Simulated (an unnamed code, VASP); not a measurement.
## CdBr: VASP beside the unnamed code

Aim: how closely do two programs agree when they are given the same cell, functional and k mesh? The cell is invented: other elements were put on sites of a known structure type. It may not be a known or stable phase. The cell is taken from a series of VASP runs on this material, whose earlier steps may have relaxed, scaled or displaced it; both programs get it as it stands.

Calculated with the unnamed code; plane waves, with VASP 6.6.1 beside it; relaxation of cell and atoms at PBE.

## Step 1: The structure

The structure is cubic, space group Fm-3m (No. 225). Conventional cell: a = 6.200 Å, b = 6.200 Å, c = 6.200 Å, α = 90.00°, β = 90.00°, γ = 90.00°. Nearest to Cd lie 6 Br at 3.10 Å. Br has 6 Cd at 3.10 Å nearest. Farther neighbours and most contacts between anions are not listed.

Coordinates:

```cif
data_structure
_symmetry_space_group_name_H-M 'Fm-3m'
_symmetry_Int_Tables_number 225
_cell_length_a 6.2005
_cell_length_b 6.2005
_cell_length_c 6.2005
_cell_angle_alpha 90.000
_cell_angle_beta 90.000
_cell_angle_gamma 90.000
_cell_volume 238.38
loop_
_atom_site_label
_atom_site_type_symbol
_atom_site_symmetry_multiplicity
_atom_site_Wyckoff_symbol
_atom_site_fract_x
_atom_site_fract_y
_atom_site_fract_z
_atom_site_occupancy
Cd1 Cd 4 a 0.00000 0.00000 0.00000 1
Br1 Br 4 b 0.50000 0.00000 0.00000 1
```

## Step 2: VASP: relaxation of cell and atoms, PBE

The relaxed volume is the usual yardstick between codes: its relative difference is about their pressure difference at one cell divided by the bulk modulus.

Lines of VASP's logs that name or quote its potential files are left out.

INCAR reads:

```
SYSTEM = CdBr
PREC = Accurate
ENCUT = 400
EDIFF = 1E-06
NELM = 100
ISMEAR = -1
SIGMA = 0.05
LREAL = .FALSE.
ALGO = Normal
GGA = PE
LORBIT = 11
LWAVE = .FALSE.
LCHARG = .FALSE.
IBRION = 2
NSW = 60
ISIF = 3
EDIFFG = -0.01
```

POSCAR reads:

```
CdBr
1.0
    0.0000000000      3.1002253643      3.1002253643
    3.1002253643      0.0000000000      3.1002253643
    3.1002253643      3.1002253643      0.0000000000
Cd Br
1 1
Direct
    0.0000000000      0.0000000000      0.0000000000
    0.5000000000      0.5000000000      0.5000000000
```

KPOINTS reads:

```
Automatic mesh
0
Gamma
8 8 8
0 0 0
```

PAW data sets: Cd and Br (PBE family, release 64).

The run is started by

```console
mpirun -np 1 vasp_std
```

Numbers of over 12 decimals in the logs are rounded to 6 here.

Log:

```text
[banner, memory and clock lines left out]
running    1 mpi-ranks, on    1 nodes
 distrk:  each k-point on    1 cores,    1 groups
 distr:  one band on    1 cores,    1 groups

 POSCAR found type information on POSCAR CdBr
 POSCAR found :  2 types and       2 ions
 LDA part: xc-table for (Slater+PW92), standard interpolation
 POSCAR, INCAR and KPOINTS ok, starting setup
 FFT: planning ... GRIDC
 FFT: planning ... GRID_SOFT
 FFT: planning ... GRID
 WAVECAR not read
 entering main loop
       N       E                     dE             d eps       ncg     rms          rms(c)
DAV:   1     0.106474648855E+03    0.10647E+03   -0.80342E+03   762   0.102E+03
DAV:   2     0.186800169853E+01   -0.10461E+03   -0.10088E+03   902   0.279E+02
DAV:   3    -0.320207169591E+01   -0.50701E+01   -0.50588E+01   814   0.625E+01
DAV:   4    -0.322770471732E+01   -0.25633E-01   -0.25629E-01   859   0.454E+00
DAV:   5    -0.322784569403E+01   -0.14098E-03   -0.14098E-03   819   0.319E-01    0.629E+00
DAV:   6    -0.306627737947E+01    0.16157E+00   -0.28253E-01   824   0.563E+00    0.349E+00
DAV:   7    -0.305484192609E+01    0.11435E-01   -0.77546E-02   774   0.204E+00    0.112E+00
DAV:   8    -0.305490801727E+01   -0.66091E-04   -0.70609E-03   814   0.110E+00    0.204E-01
DAV:   9    -0.305503359490E+01   -0.12558E-03   -0.94601E-04   859   0.362E-01    0.361E-02
DAV:  10    -0.305504459115E+01   -0.10996E-04   -0.64176E-05   789   0.116E-01    0.316E-02
DAV:  11    -0.305505592037E+01   -0.11329E-04   -0.26466E-05   764   0.580E-02    0.113E-02
DAV:  12    -0.305505603127E+01   -0.11091E-06   -0.12767E-06   595   0.144E-02
   1 F= -.30550560E+01 E0= -.30516950E+01  d E =-.305506E+01
 curvature:   0.00 expect dE= 0.000E+00 dE for cont linesearch  0.000E+00
 trial: gam= 0.00000 g(F)=  0.234E-60 g(S)=  0.490E-05 ort = 0.000E+00 (trialstep = 0.100E+01)
 search vector abs. value=  0.490E-05
 reached required accuracy - stopping structural energy minimisation
```

Parts of OUTCAR (step 2):

```text
ion  position               nearest neighbor table
   1  0.000  0.000  0.000-   2 3.10   2 3.10   2 3.10   2 3.10   2 3.10   2 3.10
   2  0.500  0.500  0.500-   1 3.10   1 3.10   1 3.10   1 3.10   1 3.10   1 3.10

  LATTYP: Found a face centered cubic cell.
 ALAT       =     6.2004507286

 Subroutine GETGRP returns: Found 48 space group operations
 (whereof 48 operations were pure point group operations)

The static configuration has the point symmetry O_h .

 Found     29 irreducible k-points:

   k-points           NKPTS =     29   k-points in BZ     NKDIM =     29   number of bands    NBANDS=     13

   dimension x,y,z NGX =    30 NGY =   30 NGZ =   30
   dimension x,y,z NGXF=    60 NGYF=   60 NGZF=   60

   ENCUT  =  400.0 eV  29.40 Ry    5.42 a.u.   7.15  7.15  7.15*2*pi/ulx,y,z

   NELECT =      19.0000    total number of electrons

 k-points in reciprocal lattice and weights: Automatic mesh
   0.00000000  0.00000000  0.00000000       0.002
   0.12500000  0.00000000  0.00000000       0.016
   0.25000000  0.00000000  0.00000000       0.016
   0.37500000  0.00000000  0.00000000       0.016
   0.50000000  0.00000000  0.00000000       0.008
   0.12500000  0.12500000  0.00000000       0.012
   0.25000000  0.12500000  0.00000000       0.047
   0.37500000  0.12500000  0.00000000       0.047
   0.50000000  0.12500000  0.00000000       0.047
[...]
-0.37500000  0.50000000  0.12500000       0.023
  -0.25000000  0.50000000  0.25000000       0.012

 average (electrostatic) potential at core
       1 -39.9113       2 -64.8301

 E-fermi :   1.9777

 k-point     1 :       0.0000    0.0000    0.0000
  band No.  band energies     occupation
    ...
      6      -6.5423      2.00000
      7      -1.4861      2.00000
      8      -1.4861      2.00000
      9      -1.4861      2.00000
     10      -0.5913      2.00000
     11       9.0290      0.00000
     12       9.0290      0.00000
     13       9.0290      0.00000

 k-point     2 :       0.1250    0.0000    0.0000
  band No.  band energies     occupation
    ...
      6      -6.5324      2.00000
      7      -2.2543      2.00000
      8      -1.4457      2.00000
      9      -1.4457      2.00000
     10       0.2999      2.00000
     11       7.5168      0.00000
     12       8.1278      0.00000
     13       8.1278      0.00000

 k-point     3 :       0.2500    0.0000    0.0000
  band No.  band energies     occupation
    ...
      6      -6.5075      2.00000
      7      -3.1131      2.00000
      8      -1.3454      2.00000
      9      -1.3454      2.00000
     10       1.5087      1.99983
     11       5.9368      0.00000
     12       6.9868      0.00000
     13       6.9868      0.00000

  Total        0.0082259      0.0082259      0.0082259      0.0000000      0.0000000      0.0000000
  in kB        0.2211481      0.2211481      0.2211481      0.0000000      0.0000000      0.0000000
  external PRESSURE =       0.2211481 kB  Pullay stress =       0.0000000 kB

  energy-cutoff  :      400.00
  volume of cell :       59.59
      direct lattice vectors                 reciprocal lattice vectors
     0.000000000  3.100225364  3.100225364    -0.161278598  0.161278598  0.161278598
     3.100225364  0.000000000  3.100225364     0.161278598 -0.161278598  0.161278598
     3.100225364  3.100225364  0.000000000     0.161278598  0.161278598 -0.161278598

 POSITION                                       TOTAL-FORCE (eV/Angst)
 -----------------------------------------------------------------------------------
      0.00000      0.00000      0.00000        -0.000000     -0.000000     -0.000000
      3.10023      3.10023      3.10023         0.000000      0.000000      0.000000
 -----------------------------------------------------------------------------------
    total drift:                               -0.000000      0.000000      0.000000

  FREE ENERGIE OF THE ION-ELECTRON SYSTEM (eV)
  ---------------------------------------------------
  free  energy   TOTEN  =        -3.0550560313 eV

  energy  without entropy=       -3.0483339459  energy(sigma->0) =       -3.05169499

 reached required accuracy - stopping structural energy minimisation

 total charge
# of ion       s       p       d       tot
------------------------------------------
    1        0.566   0.105   9.545  10.216
    2        1.630   3.160   0.019   4.808
--------------------------------------------------
tot          2.196   3.265   9.564  15.024

[... 3 further parts left out ...]
```

CONTCAR:

```
CdBr
   1.00000000000000
     0.0000000000000000    3.1002253643000000    3.1002253643000000
     3.1002253643000000    0.0000000000000000    3.1002253643000000
     3.1002253643000000    3.1002253643000000    0.0000000000000000
  Cd              Br
     1     1
Direct
     0.0000000000000000    0.0000000000000000    0.0000000000000000
     0.5000000000000000    0.5000000000000000    0.5000000000000000
```

The run keeps the 48 symmetry operations of its start, so it cannot find a distortion of lower symmetry.

## Step 3: unnamed code: relaxation of cell and atoms, PBE

The unnamed code runs on its default PAW (the set named soft_2) files.

The same cell, functional, mesh and smearing now go to the unnamed code, which takes its cutoff from its data sets.

input.yaml reads:

```yaml
crystal:
  lattice:
    - [0.0, 3.1002253643, 3.1002253643]
    - [3.1002253643, 0.0, 3.1002253643]
    - [3.1002253643, 3.1002253643, 0.0]
  atoms:
    - { symbol: Cd, position: [0.0, 0.0, 0.0] }
    - { symbol: Br, position: [0.5, 0.5, 0.5] }
hamiltonian:
  xc: pbe
  pseudopotentials: { kind: paw }
kpoints:
  mp_grid: { grid: [8, 8, 8] }
scf:
  occupations: { method: fermi_dirac, width: 0.05 }
relax:
  f_tol: 0.01
  max_steps: 60
  cell: { stress_tol: 0.05 }
output:
  forces: true
  stress: true
```

The run is started by

```console
dft run input.yaml --threads 4 --pin off --max-ram 9216MiB --backend cpu --events-out ev --progress --plain --runs-dir out
```

Log:

```text
Engine: dft, aarch64-unknown-linux-gnu
Pseudopotentials: kind: paw
Pseudopotential: Cd, paw, valence charge 20, recommended cutoff 420 eV (normal), Cd.paw
Pseudopotential: Br, paw, valence charge 7, recommended cutoff 420 eV (normal), Br.paw
Functional definition: PBE
  parameter kappa = 0.804
  parameter beta = 0.066725
  exchange = pbe_x(kappa = kappa, mu = beta*pi^2/3)
  correlation = pbe_c(beta = beta)
Crystal: 2 atoms, lattice volume = 59.595 Å³
Basis set: ecut = 420 eV, 1211 PW (Γ), exchange–correlation on 60×60×60 points (8 copies of the dense FFT grid, shifted against one another)
Bands: 18, of which v1, the nominal top of the filled ones, is band 14 counted from 1 (13 counted from 0)
Symmetry: 48 space group operations
Space group: Fm-3m (ITA 225), of the structure as read, at distance tolerance 3.9e-5 Å
k-points: 29 of 512
Non-local potential: Cd, projectors of the file, l = 0: 3, l = 1: 2, l = 2: 2, l = 3: 1
Non-local potential: Br, projectors of the file, l = 0: 2, l = 1: 2, l = 2: 2
PAW form: soft (Blöchl's): semilocal exchange-correlation on the pseudo side does not see the compensation charge
PAW one-centre angular grid: Cd, 590 points (default); XC on 64 Gauss nodes
PAW one-centre angular grid: Br, 110 points (default); XC on 64 Gauss nodes
Initial density: superposition of atomic densities (neutral atoms: chi_scale 0, normalization atom), corrected by the library's trained network
Initial wavefunctions: pseudopotential atomic-orbital guess
Functional: x = pbe(κ = 0.804, μ = 0.219515), c = pbe(β = 0.066725)
SCF iter   1: F=—  HF=-11038.300235 eV  |F-HF|=—  |Δ(HF+E_count)|=         —  Δρ=1.53e-3  dr2=1.90e-3  ethr=1.77e-3  ⟨swp⟩=6.0  Hψ=2514  notcnv=0
preconditioner: auto → Kerker (q_TF=auto, 2.391 Å⁻¹)  [metal: Δε(μ)=0.067 eV  Ē_g=12.204 eV  σ=0.050 eV  W_gap=0.30  n_scr=14 (ndim 8)  ℏωp=21.0 eV  f_vac=0.055  D(μ)=0.82/eV (n_scr^D=0)]
SCF iter   2: F=—  HF=-11038.300555 eV  |F-HF|=—  |Δ(HF+E_count)|=   3.20e-4  Δρ=6.97e-4  dr2=4.97e-4  ethr=7.04e-6  ⟨swp⟩=3.2  Hψ=1300  notcnv=0
SCF iter   3: F=—  HF=-11038.300494 eV  |F-HF|=—  |Δ(HF+E_count)|=   6.03e-5  Δρ=2.59e-4  dr2=7.56e-5  ethr=1.84e-6  ⟨swp⟩=2.4  Hψ=696  notcnv=0
SCF iter   4: F=—  HF=-11038.300491 eV  |F-HF|=—  |Δ(HF+E_count)|=   3.48e-6  Δρ=6.79e-5  dr2=1.99e-6  ethr=2.80e-7  ⟨swp⟩=2.0  Hψ=736  notcnv=0
SCF iter   5: F=—  HF=-11038.300492 eV  |F-HF|=—  |Δ(HF+E_count)|=   1.30e-6  Δρ=1.28e-5  dr2=1.51e-7  ethr=7.36e-9  ⟨swp⟩=2.3  Hψ=848  notcnv=0
SCF iter   6: F=-11038.300492 eV  HF=-11038.300492 eV  |F-HF|=2.25e-8  |Δ(HF+E_count)|=   1.18e-7  Δρ=4.73e-6  dr2=1.40e-8  ethr=3.70e-10  ⟨swp⟩=5.0  Hψ=1867  notcnv=0
SCF 1 converged in 6 iterations: F = -11038.300492 eV  dr2 = 1.40e-8
  greatest PAW one-centre occupation: 1.000 electrons in one spin orbital (limit 2), on the Cd atom at site 0 (counted from 0), in its partial waves of l = 0
relax step   1: F+E_penalty+E_count = -11038.30049218 eV  Δ(F+E_penalty+E_count) = +0.000e0 eV  max|allowed force component| = 1.545e-30 eV/Å  Δτ_max = 0.0000 Å  P = +0.304 GPa  Ω = 59.595 Å³  (6 SCF iters, dr2 threshold 1.00e-7 eV, accepted)
[...]
relax step   2: F+E_penalty+E_count = -11038.30100199 eV  Δ(F+E_penalty+E_count) = -5.098e-4 eV  max|allowed force component| = 1.249e-30 eV/Å  Δτ_max = 0.0000 Å  P = +0.072 GPa  Ω = 60.115 Å³  energy of the carried Pulay correction = -9.672e-5 eV  (5 SCF iters, dr2 threshold 2.00e-7 eV, accepted)
[...]
relax step   3: F+E_penalty+E_count = -11038.30100951 eV  Δ(F+E_penalty+E_count) = -7.523e-6 eV  max|allowed force component| = 8.875e-31 eV/Å  Δτ_max = 0.0000 Å  P = +0.002 GPa  Ω = 60.278 Å³  energy of the carried Pulay correction = -1.267e-4 eV  (5 SCF iters, dr2 threshold 1.28e-8 eV, accepted)
[...]
relax step   4: F+E_penalty+E_count = -11038.30113100 eV  Δ(F+E_penalty+E_count) = -1.215e-4 eV  max|allowed force component| = 5.916e-31 eV/Å  Δτ_max = 0.0000 Å  P = +0.001 GPa  Ω = 60.278 Å³  stress off target by 9.82e-4 GPa  SCF on the basis re-selected at this cell (its energy is not comparable with the rows above)  (5 SCF iters)
basis re-selected at this cell: Δ(F+E_penalty+E_count) = -1.215e-4 eV, ΔP = -0.001 GPa vs the last step (what re-selecting the basis moved, of the pressure what is left beyond the Pulay correction that the steps carried, after the strain that the cell walked since its last selection, with what the two solves' SCF thresholds leave and, on support functions, any second-order correction that the steps lacked; it is no m [...]
SCF converged after 5 iterations
Free energy (F): -11038.301131 eV
Harris-Foulkes:  -11038.301131 eV  (|F-HF|=3.27e-11)
Internal energy: -11038.294083 eV  (E = F + TS)
E sigma→0 (E₀):  -11038.297607 eV
Entropy (-TS):   -0.007048 eV (-3.524 meV/atom)
Fermi energy:    7.142456 eV
--- Per-component energies (eV) ---
  E_band       = -536.509936
  E_kinetic    = 637.300889
  E_local      = -4148.129276  (includes V_loc(G=0)·N_el)
  E_nonlocal   = 103.584737
  E_hartree    = 1873.654619
  E_xc         = -439.505455
  E_vxc        = -322.898439  (∫ρ·V_xc dr)
  E_paw        = -6330.898395  (= ΣΔE_a)
  E_vpaw       = -553.677113  (= ΣTr[D̂ρ^β])
  E_aug_tail   = 0.000014  (compensation charges beyond the density's cutoff)
  E_ewald      = -2734.301217
  E_smearing   = -0.007048  (= −TS)
  E_closure    = -0.000000  (closes the sum)
  Σ components = -11038.301131   (vs F -11038.301131, Δ=0.00e0)
--- Forces (eV/Å), atoms counted from 1 ---
  atom   1  Cd    -0.00000000     0.00000000    -0.00000000
  atom   2  Br     0.00000000    -0.00000000    -0.00000000
  max |Σ_I F_I| component: 1.35e-30 eV/Å
--- Stress (GPa, compression-positive) ---
        0.000982      -0.000000       0.000000
        0.000000       0.000982      -0.000000
       -0.000000      -0.000000       0.000982
  P = ⅓ Tr σ = 0.0010 GPa (0.010 kbar)
--- Relaxed structure (3 steps of the walk, 3 accepted, 1 SCFs on fresh bases) ---
  F+E_penalty+E_count = -11038.30113100 eV   max|allowed force component| = 5.916e-31 eV/Å   (the final SCF, on the basis selected at the relaxed cell)
  cell:  # Å, volume = 60.2780 Å³
    - [0, 3.112024, 3.112024]
    - [3.112024, 0, 3.112024]
    - [3.112024, 3.112024, 0]
  atoms:
    - { symbol: Cd, position: [0, 0, 0] }
    - { symbol: Br, position: [0.5, 0.5, 0.5] }
```

Elapsed: 1.6 s, on 4 threads of Arm Neoverse V2, shared host; peak memory 0.33 GiB.

## Step 4: Comparison

Known differences besides the potentials themselves: both relaxations stop at a tolerance, which leaves soft axes loose, and VASP keeps its plane-wave basis; the data sets hold 27 valence electrons in the unnamed code (default PAW (the set named soft_2) files) and 19 in VASP; the cutoff is 420 eV in the unnamed code and 400 eV in VASP; VASP leaves aspherical gradient terms in its spheres out (LASPH is not set), the unnamed code keeps them; the unnamed code adds a Pulay correction to the stress that steers its cell, VASP none. Total energies have different zeros and are not compared.

Both answers:

| quantity | unnamed code | VASP | difference |
| --- | --- | --- | --- |
| volume (Å³) | 60.28 | 59.59 | +1.15 % |
| edge a after relaxation, in the typed setting (Å) | 4.401 | 4.384 | +0.38 % |

The walks stopped with 0.00 GPa left in the unnamed code and 0.02 GPa in VASP; each walk ends within a tolerance, so the volume difference is uncertain by about these residues over the bulk modulus, most in soft cells.

## Step 5: Summary of results

```yaml
difference_in_volume_relaxation_of_cell_and_atoms_pbe: 1.1 %
```

The difference in volume is 1.1 % (relaxation of cell and atoms, PBE), at about the 1.2 % picked in this series as the mark of a large difference, as far as the stopping tolerances let one tell. Such differences can come from data sets, numerical settings and the points named under the comparisons, not from the functional's error against experiment.

[Lines on the potential files, build, host, timing and source positions are cut from VASP's logs without a mark.]

[Logs are printed without paths, hosts, clocks, repeated set-up lines and the standing remarks that a program may print on its own settings, such as how far it seeks lower states.]

[Hosts, paths, dates, database ids (printed as entryN), source tags and the programs' standing remarks are cut or masked in the printed files.]
